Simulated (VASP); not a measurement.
# Ca3Y (I4/mmm) in VASP: a series of runs

Ca3Y is run at these levels: PBEsol; tasks: single point.

All numbers are computed with VASP 6.6.1; they aren't measurements. Logs are shortened: lines on timing, memory, paths and dates and some standing lists are left out, and cuts for length are marked.

## (1) The cell of the first run

It takes space group I4/mmm (No. 139, tetragonal). The conventional cell has a = 5.436 Å, b = 5.436 Å, c = 11.020 Å, α = 90.00°, β = 90.00°, γ = 90.00°. Within 5.0 Å of Ca (site symmetry -4m2) lie 8 Ca at 3.84 to 3.87 Å and 4 Y at 3.87 Å. Within 5.0 Å of Ca (site symmetry 4/mmm) lie 4 Y at 3.84 Å and 8 Ca at 3.87 Å. Y (site symmetry 4/mmm) has 12 Ca at 3.84 to 3.87 Å within 5.0 Å.

## (2) Single point, PBEsol

INCAR

```
SYSTEM = Ca3Y
  ALGO = Normal
  EDIFF = 1E-6
  ENCUT = 520
  GGA = PS
  ISIF = 2
  ISMEAR = -1
  LASPH = .TRUE.
  LCHARG = .FALSE.
  LREAL = .FALSE.
  LWAVE = .FALSE.
  NBANDS = 28
  NELM = 60
  PREC = Accurate
  SIGMA = 0.05
```

KPOINTS

```
k-points
0
G
  6 6 6
  0 0 0
```

POSCAR

```
Ca3Y
1.0
   -2.7179860822      2.7179860822      5.5100935458
    2.7179860822     -2.7179860822      5.5100935458
    2.7179860822      2.7179860822     -5.5100935458
Ca Y
3 1
Direct
    0.7500000000      0.2500000000      0.5000000000
    0.2500000000      0.7500000000      0.5000000000
    0.5000000000      0.5000000000      0.0000000000
    0.0000000000      0.0000000000      0.0000000000
```

Potentials or basis: VASP PAW PBE potentials, release 64 (Ca_sv, Y_sv).

Started as:

```console
$ cat potpaw_PBE.64/Ca_sv/POTCAR potpaw_PBE.64/Y_sv/POTCAR > POTCAR
$ mpirun -np 1 vasp_std > vasp.out
```

OUTCAR:

```text
SYSTEM = Ca3Y
   EDIFF = 1E-6
   ENCUT = 520
   GGA = PS
   ISIF = 2
   ISMEAR = -1
   LASPH = .TRUE.
   LREAL = .FALSE.
   NELM = 60
   PREC = Accurate

 ion  position               nearest neighbor table
   1  0.750  0.250  0.500-
   2  0.250  0.750  0.500-
   3  0.500  0.500  0.000-
   4  0.000  0.000  0.000-

  LATTYP: Found a body centered tetragonal cell.
 ALAT       =     5.4359721644
 C/A-ratio  =     2.0272706994

  Lattice vectors:

 A1 = (  -2.7179860822,   2.7179860822,   5.5100935458)
 A2 = (   2.7179860822,  -2.7179860822,   5.5100935458)
 A3 = (   2.7179860822,   2.7179860822,  -5.5100935458)

Analysis of symmetry for initial positions (statically):
=====================================================================
 Subroutine PRICEL returns:
 Original cell was already a primitive cell.

 Routine SETGRP: Setting up the symmetry group for a
 body centered tetragonal supercell.

 Subroutine GETGRP returns: Found 16 space group operations
 (whereof 16 operations were pure point group operations)
 out of a pool of 16 trial point group operations.

The static configuration has the point symmetry D_4h.

Analysis of symmetry for dynamics (positions and initial velocities):
=====================================================================
 Subroutine PRICEL returns:
 Original cell was already a primitive cell.

 Routine SETGRP: Setting up the symmetry group for a
 body centered tetragonal supercell.

 Subroutine GETGRP returns: Found 16 space group operations
 (whereof 16 operations were pure point group operations)
 out of a pool of 16 trial point group operations.

The dynamic configuration has the point symmetry D_4h.

 Subroutine INISYM returns: Found 16 space group operations
 (whereof 16 operations are pure point group operations),
 and found     1 'primitive' translations

----------------------------------------------------------------------------------------

                                     Primitive cell

  volume of cell :     162.8221

  direct lattice vectors                    reciprocal lattice vectors
    -2.717986082  2.717986082  5.510093546     0.000000000  0.183959735  0.090742561
     2.717986082 -2.717986082  5.510093546     0.183959735  0.000000000  0.090742561
     2.717986082  2.717986082 -5.510093546     0.183959735  0.183959735  0.000000000

  length of vectors
     6.718335178  6.718335178  6.718335178     0.205122882  0.205122882  0.260158352

  position of ions in fractional coordinates (direct lattice)
     0.750000000  0.250000000  0.500000000
     0.250000000  0.750000000  0.500000000
     0.500000000  0.500000000  0.000000000
     0.000000000  0.000000000  0.000000000

  ion indices of the primitive-cell ions
   primitive index   ion index
                 1           1
                 2           2
                 3           3
                 4           4

----------------------------------------------------------------------------------------

 KPOINTS: k-points

Automatic generation of k-mesh.
 Grid dimensions read from file:
 generate k-points for:    6    6    6

 Generating k-lattice:

  Cartesian coordinates                     Fractional coordinates (reciprocal lattice)
     0.000000000  0.030659956  0.015123760     0.166666667  0.000000000 -0.000000000
     0.030659956  0.000000000  0.015123760     0.000000000  0.166666667 -0.000000000
     0.030659956  0.030659956  0.000000000     0.000000000  0.000000000  0.166666667

  Length of vectors
     0.034187147  0.034187147  0.043359725

  Shift w.r.t. Gamma in fractional coordinates (k-lattice)
     0.000000000  0.000000000  0.000000000

 Subroutine IBZKPT returns following result:
 ===========================================

 Found     30 irreducible k-points:

 Following reciprocal coordinates:
            Coordinates               Weight
  0.000000  0.000000  0.000000      1.000000
  0.166667  0.000000  0.000000      8.000000
  0.333333  0.000000 -0.000000      8.000000
  0.500000  0.000000  0.000000      4.000000
  0.166667  0.166667 -0.000000      8.000000
  0.333333  0.166667 -0.000000     16.000000
[... 16 lines left out ...]
 -0.333333 -0.333333  0.166667      8.000000
 -0.166667 -0.333333  0.166667      8.000000
 [... further k-points ...]
   k-points           NKPTS =     30   k-points in BZ     NKDIM =     30   number of bands    NBANDS=     28
   number of dos      NEDOS =    301   number of ions     NIONS =      4
   total plane-waves  NPLWV = 125000
   dimension x,y,z NGX =    50 NGY =   50 NGZ =   50
   dimension x,y,z NGXF=   100 NGYF=  100 NGZF=  100
   ions per type =               3   1
   NGX,Y,Z   is equivalent  to a cutoff of  12.37, 12.37, 12.37 a.u.
   NGXF,Y,Z  is equivalent  to a cutoff of  24.75, 24.75, 24.75 a.u.
 SYSTEM =  Ca3Y
   PREC   = accura    normal or accurate (medium, high low for compatibility)
   ISTART =      0    job   : 0-new  1-cont  2-samecut
   ICHARG =      2    charge: 1-file 2-atom 10-const
   ISPIN  =      1    spin polarized calculation?
   LNONCOLLINEAR =      F non collinear calculations
   LSORBIT =      F    spin-orbit coupling
   LASPH  =      T    aspherical Exc in radial PAW
   ENCUT  =  520.0 eV  38.22 Ry    6.18 a.u.  12.49 12.49 12.49*2*pi/ulx,y,z
   NELM   =     60;   NELMIN=  2; NELMDL= -5     # of ELM steps
   EDIFF  = 0.1E-05   stopping-criterion for ELM
   LREAL  =      F    real-space projection
   EDIFFG = 0.1E-04   stopping-criterion for IOM
   NSW    =      0    number of steps for IOM
   IBRION =     -1    ionic relax: 0-MD 1-quasi-New 2-CG
   NFREE  =      0    steps in history (QN), initial steepest desc. (CG)
   ISIF   =      2    stress and relaxation
   ISYM   =      2    0-nonsym 1-usesym 2-fastsym
   POTIM  = 0.5000    time-step for ionic-motion
   TEBEG  =    0.0;   TEEND  =   0.0 temperature during run
   PSTRESS=    0.0 pullay stress
   NELECT =      41.0000    total number of electrons
   NUPDOWN=      -1.0000    fix difference up-down
   EMIN   =  10.00;   EMAX   =-10.00  energy-range for DOS
   EFERMI =   0.00;   METHOD = LEGACY
   ISMEAR =    -1;   SIGMA  =   0.05  broadening in eV -4-tet -1-fermi 0-gaus
   EFERMI_NEDOS =   21; number of points for ismear=-14 and -15
   IALGO  =     38    algorithm
   IMIX   =      4    mixing-type and parameters
     AMIX     =   0.40;   BMIX     =  1.00
     AMIX_MAG =   1.60;   BMIX_MAG =  1.00
  volume/ion in A,a.u.               =      40.71       274.69
  Fermi-wavevector in a.u.,A,eV,Ry     =   1.033788  1.953577 14.540797  1.068718
  Thomas-Fermi vector in A             =   2.168052
   LORBIT       =      0    0 simple, 1 ext, 2 COOP (PROOUT), +10 PAW based schemes
   GGA     = PS    functional components
   LHFCALC =     F    Hartree Fock is set to
   AEXX    =    0.0000 exact exchange contribution
   IVDW    =     0    specifies the selected vdW correction
   LEPSILON=     F    determine dielectric tensor
   LRPA    =     F    only Hartree local field effects (RPA)
 non-spin polarized calculation
  energy-cutoff  :      520.00
  volume of cell :      162.82
 maximum number of plane-waves:      4418
 NGX is ok and might be reduce to    50
   NGX = 25   NGY = 25   NGZ = 25

 number of electron      41.0000000 magnetization

 Free energy of the ion-electron system (eV)
  ---------------------------------------------------
  ext. energy  EPLUGINS =         0.00000000
  ---------------------------------------------------
  free energy    TOTEN  =       -12.63352042 eV

  energy without entropy =      -12.57943093  energy(sigma->0) =      -12.60647567

 E-fermi :   2.0135     XC(G=0):  -8.1325

 val. band max:        1.9941189989   @ k =  -0.1667   0.1667   0.0000
 cond. band min:       2.0254222114   @ k =   0.3333   0.3333  -0.0000
 fundamental gap:      0.0313032125
 Fermi energy:         2.0135032311

 k-point     1 :       0.0000    0.0000    0.0000
  band No.  band energies     occupation
      1     -41.6584      2.00000
      2     -39.5788      2.00000
      3     -39.5637      2.00000
      4     -39.5587      2.00000
      5     -21.6089      2.00000
      6     -21.6089      2.00000
[... 20 lines left out ...]
     27       4.1675      0.00000
     28       4.2548      0.00000

 k-point     2 :       0.1667    0.0000    0.0000
  band No.  band energies     occupation
      1     -41.6584      2.00000
      2     -39.5776      2.00000
      3     -39.5645      2.00000
      4     -39.5591      2.00000
      5     -21.6093      2.00000
      6     -21.6084      2.00000
[... 20 lines left out ...]
     27       4.0238      0.00000
     28       4.2930      0.00000

 k-point     3 :       0.3333    0.0000   -0.0000
  band No.  band energies     occupation
      1     -41.6584      2.00000
      2     -39.5744      2.00000
      3     -39.5667      2.00000
      4     -39.5600      2.00000
      5     -21.6099      2.00000
      6     -21.6075      2.00000
[... 20 lines left out ...]
     27       3.5816      0.00000
     28       4.3545      0.00000

 k-point     4 :       0.5000    0.0000    0.0000
  band No.  band energies     occupation
      1     -41.6584      2.00000
      2     -39.5711      2.00000
      3     -39.5696      2.00000
      4     -39.5605      2.00000
      5     -21.6102      2.00000
      6     -21.6070      2.00000
[... 20 lines left out ...]
     27       3.3464      0.00000
     28       4.1437      0.00000

 k-point     5 :       0.1667    0.1667   -0.0000
  band No.  band energies     occupation
      1     -41.6584      2.00000
      2     -39.5762      2.00000
      3     -39.5652      2.00000
      4     -39.5598      2.00000
      5     -21.6104      2.00000
      6     -21.6080      2.00000
[... 20 lines left out ...]
     27       3.7560      0.00000
     28       4.3378      0.00000

 k-point     6 :       0.3333    0.1667   -0.0000
  band No.  band energies     occupation
      1     -41.6584      2.00000
      2     -39.5733      2.00000
      3     -39.5671      2.00000
      4     -39.5607      2.00000
      5     -21.6110      2.00000
      6     -21.6084      2.00000
[... 463 lines left out ...]
      5     -21.6107      2.00000
      6     -21.6089      2.00000
[... 20 lines left out ...]
     27       3.5511      0.00000
     28       4.0509      0.00000

 k-point    22 :      -0.1667    0.5000    0.1667
  band No.  band energies     occupation
      1     -41.6584      2.00000
      2     -39.5732      2.00000
      3     -39.5671      2.00000
      4     -39.5609      2.00000
      5     -21.6101      2.00000
      6     -21.6078      2.00000
[... 20 lines left out ...]
     27       3.3688      0.00000
     28       4.0667      0.00000

 k-point    23 :      -0.3333   -0.3333    0.1667
  band No.  band energies     occupation
      1     -41.6584      2.00000
      2     -39.5748      2.00000
      3     -39.5652      2.00000
      4     -39.5612      2.00000
      5     -21.6105      2.00000
      6     -21.6088      2.00000
[... 20 lines left out ...]
     27       3.4856      0.00000
     28       4.3074      0.00000

 k-point    24 :      -0.1667   -0.3333    0.1667
  band No.  band energies     occupation
      1     -41.6584      2.00000
      2     -39.5764      2.00000
      3     -39.5645      2.00000
      4     -39.5603      2.00000
      5     -21.6097      2.00000
      6     -21.6089      2.00000
[... 20 lines left out ...]
     27       3.7281      0.00000
     28       4.3190      0.00000

 [... further k-points ...]

------------------------ aborting loop because EDIFF is reached ----------------------------------------

  FORCE on cell =-STRESS in cart. coord.  units (eV):
  Direction    XX          YY          ZZ          XY          YZ          ZX
  --------------------------------------------------------------------------------------
  -------------------------------------------------------------------------------------
  Total       -1.5214613     -1.5214613     -1.6797901      0.0000000      0.0000000     -0.0000000
  in kB      -14.9712501    -14.9712501    -16.5292129      0.0000000      0.0000000     -0.0000000
  external PRESSURE =     -15.4905710 kB  Pullay stress =       0.0000000 kB

 VOLUME and BASIS-vectors are now :
 -----------------------------------------------------------------------------
  energy-cutoff  :      520.00
  volume of cell :      162.82
      direct lattice vectors                 reciprocal lattice vectors
    -2.717986082  2.717986082  5.510093546     0.000000000  0.183959735  0.090742561
     2.717986082 -2.717986082  5.510093546     0.183959735  0.000000000  0.090742561
     2.717986082  2.717986082 -5.510093546     0.183959735  0.183959735  0.000000000

 POSITION                                       TOTAL-FORCE (eV/Angst)
 -----------------------------------------------------------------------------------
     -0.00000      2.71799      2.75505         0.000000     -0.000000     -0.000000
      2.71799     -0.00000      2.75505        -0.000000      0.000000      0.000000
      0.00000      0.00000      5.51009        -0.000000     -0.000000      0.000000
      0.00000      0.00000      0.00000        -0.000000     -0.000000      0.000000
 -----------------------------------------------------------------------------------
    total drift:                               -0.000000      0.000000     -0.000000

  FREE ENERGIE OF THE ION-ELECTRON SYSTEM (eV)
  ---------------------------------------------------
  free  energy   TOTEN  =       -12.6335204178 eV

  energy  without entropy=      -12.5794309314  energy(sigma->0) =      -12.60647567
```

Run time: 5.2 min. Hardware: 1 thread of Intel Xeon 8259CL, shared host; peak memory 0.44 GiB.

Results:

```yaml
Free_energy: -12.6335 eV
Pressure: -1.5 GPa
Band_gap_on_the_k_mesh: zero (an odd number of electrons rules out a gap without spin polarisation)
```

Stress tensor (GPa, compression positive):
```
-1.50  0.00  0.00
 0.00 -1.50  0.00
 0.00  0.00 -1.65
```

Levels at points of the mesh, in eV from the Fermi level:
| k point | band 18 | band 19 | band 20 | band 21 | band 22 | band 23 |
| --- | --- | --- | --- | --- | --- | --- |
| (0.00, 0.00, 0.00) | -0.80 | -0.33 | 0.14 | 0.23 | 0.23 | 0.25 |
| (0.50, 0.00, 0.00) | -2.30 | -0.69 | -0.33 | 0.19 | 0.30 | 0.53 |
| (0.50, 0.50, 0.00) | -1.42 | -1.26 | -1.25 | -0.06 | -0.04 | 0.34 |
| (0.50, 0.50, 0.50) | -2.66 | -0.87 | -0.66 | 0.12 | 0.12 | 0.59 |

Caveat: the PAW data sets were made with another functional, which shifts forces and pressure a little.

[end of part 1 of 2]
